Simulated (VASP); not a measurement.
# La3Ga in VASP: a series of runs

Runs on La3Ga. Level: PBEsol. Tasks: single point, molecular dynamics.

Everything below comes from runs of VASP 6.6.1. Logs are shortened: lines on timing, memory, paths and dates and some standing lists are left out, and cuts for length are marked.

## 1. The cell of the first run

The typed cell holds 8 atoms: a = 9.861 Å, b = 4.931 Å, c = 4.931 Å, α = 90.00°, β = 90.00°, γ = 90.00°.

## 2. Single point, PBEsol

The input, INCAR:

```
PREC = Accurate ; ENCUT = 400
EDIFF = 1E-6 ; ISMEAR = -1
SIGMA = 0.1 ; LREAL = False
LASPH = True ; NELM = 200
ALGO = Normal ; ISIF = 2
LWAVE = False ; LCHARG = False
GGA = PS ; NBANDS = 56
GGA_COMPAT = False ; LMAXMIX = 6
```

The input, KPOINTS:

```
regular mesh
0
Gamma
  1 2 2
```

The input, POSCAR:

```
La3Ga
1.0
    9.8613651400      0.0000000000      0.0000000000
    0.0000000000      4.9306825700      0.0000000000
    0.0000000000      0.0000000000      4.9306825700
La Ga
6 2
Direct
    0.0003928462      0.4993541898      0.5009578217
    0.2496506280      0.5030455651     -0.0045046502
    0.2492257375     -0.0019613917      0.5038134102
    0.4989833487      0.4987390620      0.4984395092
    0.7506197058      0.5030102759      0.0027817650
    0.7511972120      0.0022443140      0.5003218043
   -0.0005468817     -0.0033719469     -0.0004147499
    0.4998662893     -0.0073480699     -0.0048918176
```

Potentials or basis: VASP PAW PBE potentials, release 64 (La, Ga_d).

Launch:

```sh
cat potpaw_PBE.64/La/POTCAR potpaw_PBE.64/Ga_d/POTCAR > POTCAR
mpirun -np 1 vasp_std > vasp.out
```

OUTCAR:

```text
PREC = Accurate
   ENCUT = 400
   EDIFF = 1E-6
   ISMEAR = -1
   LREAL = False
   LASPH = True
   NELM = 200
   ISIF = 2
   GGA = PS

 ion  position               nearest neighbor table
   1  0.000  0.499  0.501-   2 3.46   6 3.47   3 3.47   5 3.48   3 3.48   6 3.49   5 3.49   2 3.50

   2  0.250  0.503  0.995-   3 3.44   1 3.46   4 3.47   3 3.48   4 3.49   3 3.50   1 3.50   3 3.53

   3  0.249  0.998  0.504-   2 3.44   1 3.47   2 3.48   4 3.48   1 3.48   4 3.49   2 3.50   2 3.53

   4  0.499  0.499  0.498-   2 3.47   3 3.48   5 3.48   3 3.49   6 3.49   2 3.49   5 3.51   6 3.51

   5  0.751  0.503  0.003-   6 3.48   1 3.48   6 3.48   4 3.48   1 3.49   6 3.49   6 3.50   4 3.51

   6  0.751  0.002  0.500-   1 3.47   5 3.48   5 3.48   4 3.49   1 3.49   5 3.49   5 3.50   4 3.51

   7  0.999  0.997  1.000-
   8  0.500  0.993  0.995-

  LATTYP: Found a simple tetragonal cell.
 ALAT       =     4.9306825700
 C/A-ratio  =     2.0000000000

  Lattice vectors:

 A1 = (   0.0000000000,   4.9306825700,   0.0000000000)
 A2 = (   0.0000000000,   0.0000000000,   4.9306825700)
 A3 = (   9.8613651400,   0.0000000000,   0.0000000000)

Analysis of symmetry for initial positions (statically):
=====================================================================
 Subroutine PRICEL returns:
 Original cell was already a primitive cell.

 Routine SETGRP: Setting up the symmetry group for a
 simple tetragonal supercell.

 Subroutine GETGRP returns: Found  1 space group operations
 (whereof  1 operations were pure point group operations)
 out of a pool of 16 trial point group operations.

The static configuration has the point symmetry C_1 .

Analysis of symmetry for dynamics (positions and initial velocities):
=====================================================================
 Subroutine PRICEL returns:
 Original cell was already a primitive cell.

 Routine SETGRP: Setting up the symmetry group for a
 simple tetragonal supercell.

 Subroutine GETGRP returns: Found  1 space group operations
 (whereof  1 operations were pure point group operations)
 out of a pool of 16 trial point group operations.

The dynamic configuration has the point symmetry C_1 .

 Subroutine INISYM returns: Found  1 space group operations
 (whereof  1 operations are pure point group operations),
 and found     1 'primitive' translations

[... 85 lines left out ...]
   EDIFF  = 0.1E-05   stopping-criterion for ELM
   LREAL  =      F    real-space projection
   EDIFFG = 0.1E-04   stopping-criterion for IOM
   NSW    =      0    number of steps for IOM
   IBRION =     -1    ionic relax: 0-MD 1-quasi-New 2-CG
   NFREE  =      0    steps in history (QN), initial steepest desc. (CG)
   ISIF   =      2    stress and relaxation
   ISYM   =      2    0-nonsym 1-usesym 2-fastsym
   POTIM  = 0.5000    time-step for ionic-motion
   TEBEG  =    0.0;   TEEND  =   0.0 temperature during run
   PSTRESS=    0.0 pullay stress
   NELECT =      92.0000    total number of electrons
   NUPDOWN=      -1.0000    fix difference up-down
   EMIN   =  10.00;   EMAX   =-10.00  energy-range for DOS
   EFERMI =   0.00;   METHOD = LEGACY
   ISMEAR =    -1;   SIGMA  =   0.10  broadening in eV -4-tet -1-fermi 0-gaus
   EFERMI_NEDOS =   21; number of points for ismear=-14 and -15
   IALGO  =     38    algorithm
   IMIX   =      4    mixing-type and parameters
     AMIX     =   0.40;   BMIX     =  1.00
     AMIX_MAG =   1.60;   BMIX_MAG =  1.00
  volume/ion in A,a.u.               =      29.97       202.24
  Fermi-wavevector in a.u.,A,eV,Ry     =   1.189653  2.248119 19.255984  1.415275
  Thomas-Fermi vector in A             =   2.325756
   LORBIT       =      0    0 simple, 1 ext, 2 COOP (PROOUT), +10 PAW based schemes
   GGA     = PS    functional components
   LHFCALC =     F    Hartree Fock is set to
   AEXX    =    0.0000 exact exchange contribution
   IVDW    =     0    specifies the selected vdW correction
   LEPSILON=     F    determine dielectric tensor
   LRPA    =     F    only Hartree local field effects (RPA)
 non-spin polarized calculation
  energy-cutoff  :      400.00
  volume of cell :      239.75
 maximum number of plane-waves:      4368
   NGX = 33   NGY = 17   NGZ = 17

 number of electron      92.0000030 magnetization

 Free energy of the ion-electron system (eV)
  ---------------------------------------------------
  ext. energy  EPLUGINS =         0.00000000
  ---------------------------------------------------
  free energy    TOTEN  =       -41.30994072 eV

  energy without entropy =      -41.04662824  energy(sigma->0) =      -41.17828448

 E-fermi :   8.2428     XC(G=0): -10.2434

 val. band max:        8.0066783564   @ k =   0.0000   0.5000   0.0000
 cond. band min:       8.3107372643   @ k =   0.0000   0.5000   0.5000
 fundamental gap:      0.3040589079
 Fermi energy:         8.2427913610

 k-point     1 :       0.0000    0.0000    0.0000
  band No.  band energies     occupation
      1     -24.6735      2.00000
      2     -24.5312      2.00000
      3     -24.3862      2.00000
      4     -24.2367      2.00000
      5     -24.2358      2.00000
      6     -24.2328      2.00000
[... 225 lines left out ...]
     55       9.5544      0.00000
     56       9.6442      0.00000

------------------------ aborting loop because EDIFF is reached ----------------------------------------

  FORCE on cell =-STRESS in cart. coord.  units (eV):
  Direction    XX          YY          ZZ          XY          YZ          ZX
  --------------------------------------------------------------------------------------
  -------------------------------------------------------------------------------------
  Total       -5.5892326     -5.6066712     -5.6158321      0.0042719     -0.0098707      0.0023931
  in kB      -37.3518085    -37.4683477    -37.5295683      0.0285484     -0.0659639      0.0159927
  external PRESSURE =     -37.4499082 kB  Pullay stress =       0.0000000 kB

 VOLUME and BASIS-vectors are now :
 -----------------------------------------------------------------------------
  energy-cutoff  :      400.00
  volume of cell :      239.75
      direct lattice vectors                 reciprocal lattice vectors
     9.861365140  0.000000000  0.000000000     0.101405838  0.000000000  0.000000000
     0.000000000  4.930682570  0.000000000     0.000000000  0.202811677  0.000000000
     0.000000000  0.000000000  4.930682570     0.000000000  0.000000000  0.202811677

 POSITION                                       TOTAL-FORCE (eV/Angst)
 -----------------------------------------------------------------------------------
      0.00387      2.46216      2.47006        -0.028420     -0.032490     -0.039420
      2.46190      2.48036      4.90847         0.009375      0.002936      0.079788
      2.45771      4.92101      2.48414         0.032761      0.025685     -0.052278
      4.92066      2.45912      2.45765         0.037456     -0.046534     -0.012730
      7.40214      2.48018      0.01372        -0.019746      0.031767     -0.071816
      7.40783      0.01107      2.46693        -0.038792     -0.047525      0.068255
      9.85597      4.91406      4.92864         0.012326      0.010896     -0.004938
      4.92936      4.89445      4.90656        -0.004959      0.055265      0.033139
 -----------------------------------------------------------------------------------
    total drift:                                0.000308      0.000145      0.000318

  FREE ENERGIE OF THE ION-ELECTRON SYSTEM (eV)
  ---------------------------------------------------
  free  energy   TOTEN  =       -41.3099407152 eV

  energy  without entropy=      -41.0466282354  energy(sigma->0) =      -41.17828448
```

OSZICAR:

```text
N       E                     dE             d eps       ncg     rms          rms(c)
DAV:   1     0.113130302975E+04    0.11313E+04   -0.27745E+04   472   0.203E+03
DAV:   2     0.309765864622E+03   -0.82154E+03   -0.79365E+03   624   0.536E+02
DAV:   3     0.887674633365E+01   -0.30089E+03   -0.29641E+03   744   0.312E+02
[... 11 lines left out ...]
DAV:  15    -0.413099104755E+02   -0.12054E-03   -0.13363E-03   808   0.172E-01    0.192E-02
DAV:  16    -0.413099275577E+02   -0.17082E-04   -0.25582E-04   792   0.112E-01    0.978E-03
DAV:  17    -0.413099377811E+02   -0.10223E-04   -0.88344E-05   784   0.437E-02    0.189E-03
DAV:  18    -0.413099402619E+02   -0.24808E-05   -0.21185E-05   576   0.301E-02    0.109E-03
DAV:  19    -0.413099407152E+02   -0.45333E-06   -0.54701E-06   512   0.136E-02
   1 F= -.41309941E+02 E0= -.41178284E+02  d E =-.263312E+00
```

stdout:

```text
POSCAR found type information on POSCAR LaGa
 POSCAR found :  2 types and       8 ions
 scaLAPACK will be used
 -----------------------------------------------------------------------------
|                                                                             |
|                                                                             |
|     You enforced a specific xc type in the INCAR file but a different       |
|     I HOPE YOU KNOW WHAT YOU ARE DOING!                                     |
|                                                                             |
 -----------------------------------------------------------------------------

 LDA part: xc-table for (Slater+PW92), standard interpolation
 POSCAR, INCAR and KPOINTS ok, starting setup
 FFT: planning ... GRIDC
 FFT: planning ... GRID_SOFT
 FFT: planning ... GRID
 WAVECAR not read
 entering main loop
```

Run time: 46 s. Hardware: 1 thread of Intel Xeon 6975P-C (Granite Rapids), shared host; peak memory 0.26 GiB.

What came out:

```
Free energy            : -41.3099 eV
Pressure               : -3.7 GPa
Largest force          : 0.092 eV/Å
Band gap on the k mesh : zero (bands 46 and 47 overlap by 0.89 eV)
```

Forces in eV/Å, atoms in the order of the input:
```
La  -0.028 -0.032 -0.039
La   0.009  0.003  0.080
La   0.033  0.026 -0.052
La   0.037 -0.047 -0.013
La  -0.020  0.032 -0.072
La  -0.039 -0.048  0.068
Ga   0.012  0.011 -0.005
Ga  -0.005  0.055  0.033
```

Levels at points of the mesh, in eV from the Fermi level:
| k point | band 44 | band 45 | band 46 | band 47 | band 48 | band 49 |
| --- | --- | --- | --- | --- | --- | --- |
| (0.00, 0.00, 0.00) | -1.19 | -1.01 | -1.01 | -0.82 | 0.42 | 0.54 |
| (0.00, 0.50, 0.00) | -0.82 | -0.24 | -0.24 | 0.17 | 0.43 | 0.66 |
| (0.00, 0.00, 0.50) | -0.82 | -0.24 | -0.24 | 0.17 | 0.43 | 0.66 |
| (0.00, 0.50, 0.50) | -0.24 | 0.07 | 0.07 | 0.07 | 0.17 | 0.66 |

Caveat: the k points lie up to 0.64 Å⁻¹ apart, too coarse for converged energies and pressures of a metal; the PAW data sets were made with another functional, which shifts forces and pressure a little; spin-orbit coupling is left out, which moves the levels of the heavy elements.

## 3. Single point, PBEsol

The input, INCAR:

```
SYSTEM = La3Ga
  ALGO = Normal
  EDIFF = 1E-6
  ENCUT = 400
  GGA = PS
  GGA_COMPAT = .False.
  ISIF = 2
  ISMEAR = -1
  LASPH = .True.
  LCHARG = .False.
  LMAXMIX = 6
  LREAL = .False.
  LWAVE = .False.
  NBANDS = 56
  NELM = 200
  PREC = Accurate
  SIGMA = 0.1
```

The input, KPOINTS:

```
k-points
0
Gamma
  1 2 2
  0 0 0
```

The input, POSCAR:

```
La3Ga
1.0
    9.8613651400      0.0000000000      0.0000000000
    0.0000000000      4.9306825700      0.0000000000
    0.0000000000      0.0000000000      4.9306825700
La Ga
6 2
Direct
    0.0002568610      0.4990795828      0.5014936502
    0.2498720983      0.5072046242     -0.0078321813
    0.2481224420     -0.0041341132      0.5084145987
    0.4979471838      0.4974359970      0.4981740287
    0.7506067258      0.5054705844      0.0053359752
    0.7524703623      0.0055556203      0.5002327700
   -0.0010089881     -0.0068104161     -0.0013024566
    0.4993660543     -0.0141069718     -0.0086229441
```

Potentials or basis: VASP PAW PBE potentials, release 64 (La, Ga_d).

Launch:

```sh
cat potpaw_PBE.64/La/POTCAR potpaw_PBE.64/Ga_d/POTCAR > POTCAR
mpirun -np 1 vasp_std > vasp.out
```

Run time: 44 s. Hardware: 1 thread of Intel Xeon 6975P-C (Granite Rapids), shared host; peak memory 0.25 GiB.

It converged, with:

- Free energy: -41.2982 eV
- Pressure: -3.7 GPa
- Largest force: 0.203 eV/Å
- Band gap on the k mesh: zero (bands 46 and 47 overlap by 0.89 eV)

Forces in eV/Å, atoms in the order of the input:
```
La  -0.036 -0.071 -0.059
La  -0.007 -0.019  0.153
La   0.071  0.071 -0.115
La   0.060 -0.083 -0.038
La  -0.015  0.083 -0.138
La  -0.089 -0.114  0.142
Ga   0.011  0.028 -0.005
Ga   0.006  0.105  0.060
```

Levels at points of the mesh, in eV from the Fermi level:
```csv
k point,band 42,band 43,band 44,band 45,band 46,band 47,band 48,band 49,band 50,band 51
"(0.00, 0.00, 0.00)",-1.20,-1.19,-1.19,-1.01,-1.01,-0.82,0.42,0.53,0.54,0.55
"(0.00, 0.50, 0.00)",-1.02,-1.01,-0.83,-0.25,-0.23,0.17,0.42,0.66,0.84,0.95
"(0.00, 0.00, 0.50)",-1.02,-1.01,-0.82,-0.24,-0.24,0.17,0.43,0.66,0.82,0.97
"(0.00, 0.50, 0.50)",-1.31,-0.27,-0.24,0.06,0.07,0.09,0.18,0.65,0.99,0.99
```

Caveat: the k points lie up to 0.64 Å⁻¹ apart, too coarse for converged energies and pressures of a metal; the PAW data sets were made with another functional, which shifts forces and pressure a little; spin-orbit coupling is left out, which moves the levels of the heavy elements.

## 4. Single point, PBEsol

The input, INCAR:

```
SYSTEM = La3Ga
PREC     = Accurate       ! precision mode
ENCUT    = 400            ! plane-wave cutoff, eV
EDIFF    = 1E-6           ! SCF threshold, eV
ISMEAR   = -1             ! smearing method
SIGMA    = 0.1            ! smearing width, eV
LREAL    = .False.        ! projectors in reciprocal space
LASPH    = .True.         ! aspherical terms in the spheres
NELM     = 200            ! most SCF steps
ALGO     = Normal         ! electronic algorithm
ISIF     = 2              ! what is computed and relaxed
LWAVE    = .False.        ! write WAVECAR
LCHARG   = .False.        ! write CHGCAR
GGA      = PS             ! functional
NBANDS   = 56             ! bands
GGA_COMPAT= .False.      
LMAXMIX  = 6              ! l up to which the mixer works
```

The input, KPOINTS:

```
regular mesh
0
Gamma
  1 2 2
  0 0 0
```

The input, POSCAR:

```
La3Ga
1.0
    9.8613651400      0.0000000000      0.0000000000
    0.0000000000      4.9306825700      0.0000000000
    0.0000000000      0.0000000000      4.9306825700
La Ga
6 2
Direct
   -0.0001461258      0.4992773242      0.5020580751
    0.2500800817      0.5114734044     -0.0102862026
    0.2474163531     -0.0048944542      0.5122059602
    0.4972770940      0.4966425977      0.4966320515
    0.7502854721      0.5075536631      0.0071655394
    0.7536175666      0.0070233684      0.5011728021
   -0.0013521454     -0.0104900284     -0.0025840236
    0.4983708574     -0.0194612001     -0.0108341998
```

Launch:

```sh
cat potpaw_PBE.64/La/POTCAR potpaw_PBE.64/Ga_d/POTCAR > POTCAR
mpirun -np 1 vasp_std > vasp.out
```

Wall time 43 s (1 thread of Intel Xeon 6975P-C (Granite Rapids), shared host); peak memory 0.25 GiB.

It converged, with:

* Free energy: -41.2852 eV
* Pressure: -3.7 GPa
* Largest force: 0.278 eV/Å
* Band gap on the k mesh: zero (bands 46 and 47 overlap by 0.89 eV)

Forces on the atoms (eV/Å):
```
La  -0.028 -0.110 -0.103
La  -0.033 -0.050  0.206
La   0.105  0.098 -0.152
La   0.061 -0.106 -0.043
La  -0.012  0.119 -0.187
La  -0.124 -0.151  0.198
Ga  -0.002  0.053  0.011
Ga   0.033  0.147  0.070
```

Stress tensor (GPa, compression positive):
```
-3.60  0.03  0.01
 0.03 -3.66 -0.06
 0.01 -0.06 -3.72
```

Levels at points of the mesh, in eV from the Fermi level:
```tsv
k point	band 43	band 44	band 45	band 46	band 47	band 48	band 49	band 50
(0.00, 0.00, 0.00)	-1.19	-1.18	-1.02	-1.00	-0.81	0.41	0.53	0.54
(0.00, 0.50, 0.00)	-1.02	-0.83	-0.25	-0.23	0.16	0.42	0.66	0.82
(0.00, 0.00, 0.50)	-1.01	-0.83	-0.25	-0.24	0.17	0.44	0.66	0.79
(0.00, 0.50, 0.50)	-0.30	-0.24	0.06	0.07	0.10	0.19	0.64	0.99
```

Caveat: the k points lie up to 0.64 Å⁻¹ apart, too coarse for converged energies and pressures of a metal; the PAW data sets were made with another functional, which shifts forces and pressure a little; spin-orbit coupling is left out, which moves the levels of the heavy elements.

[end of part 1 of 2]
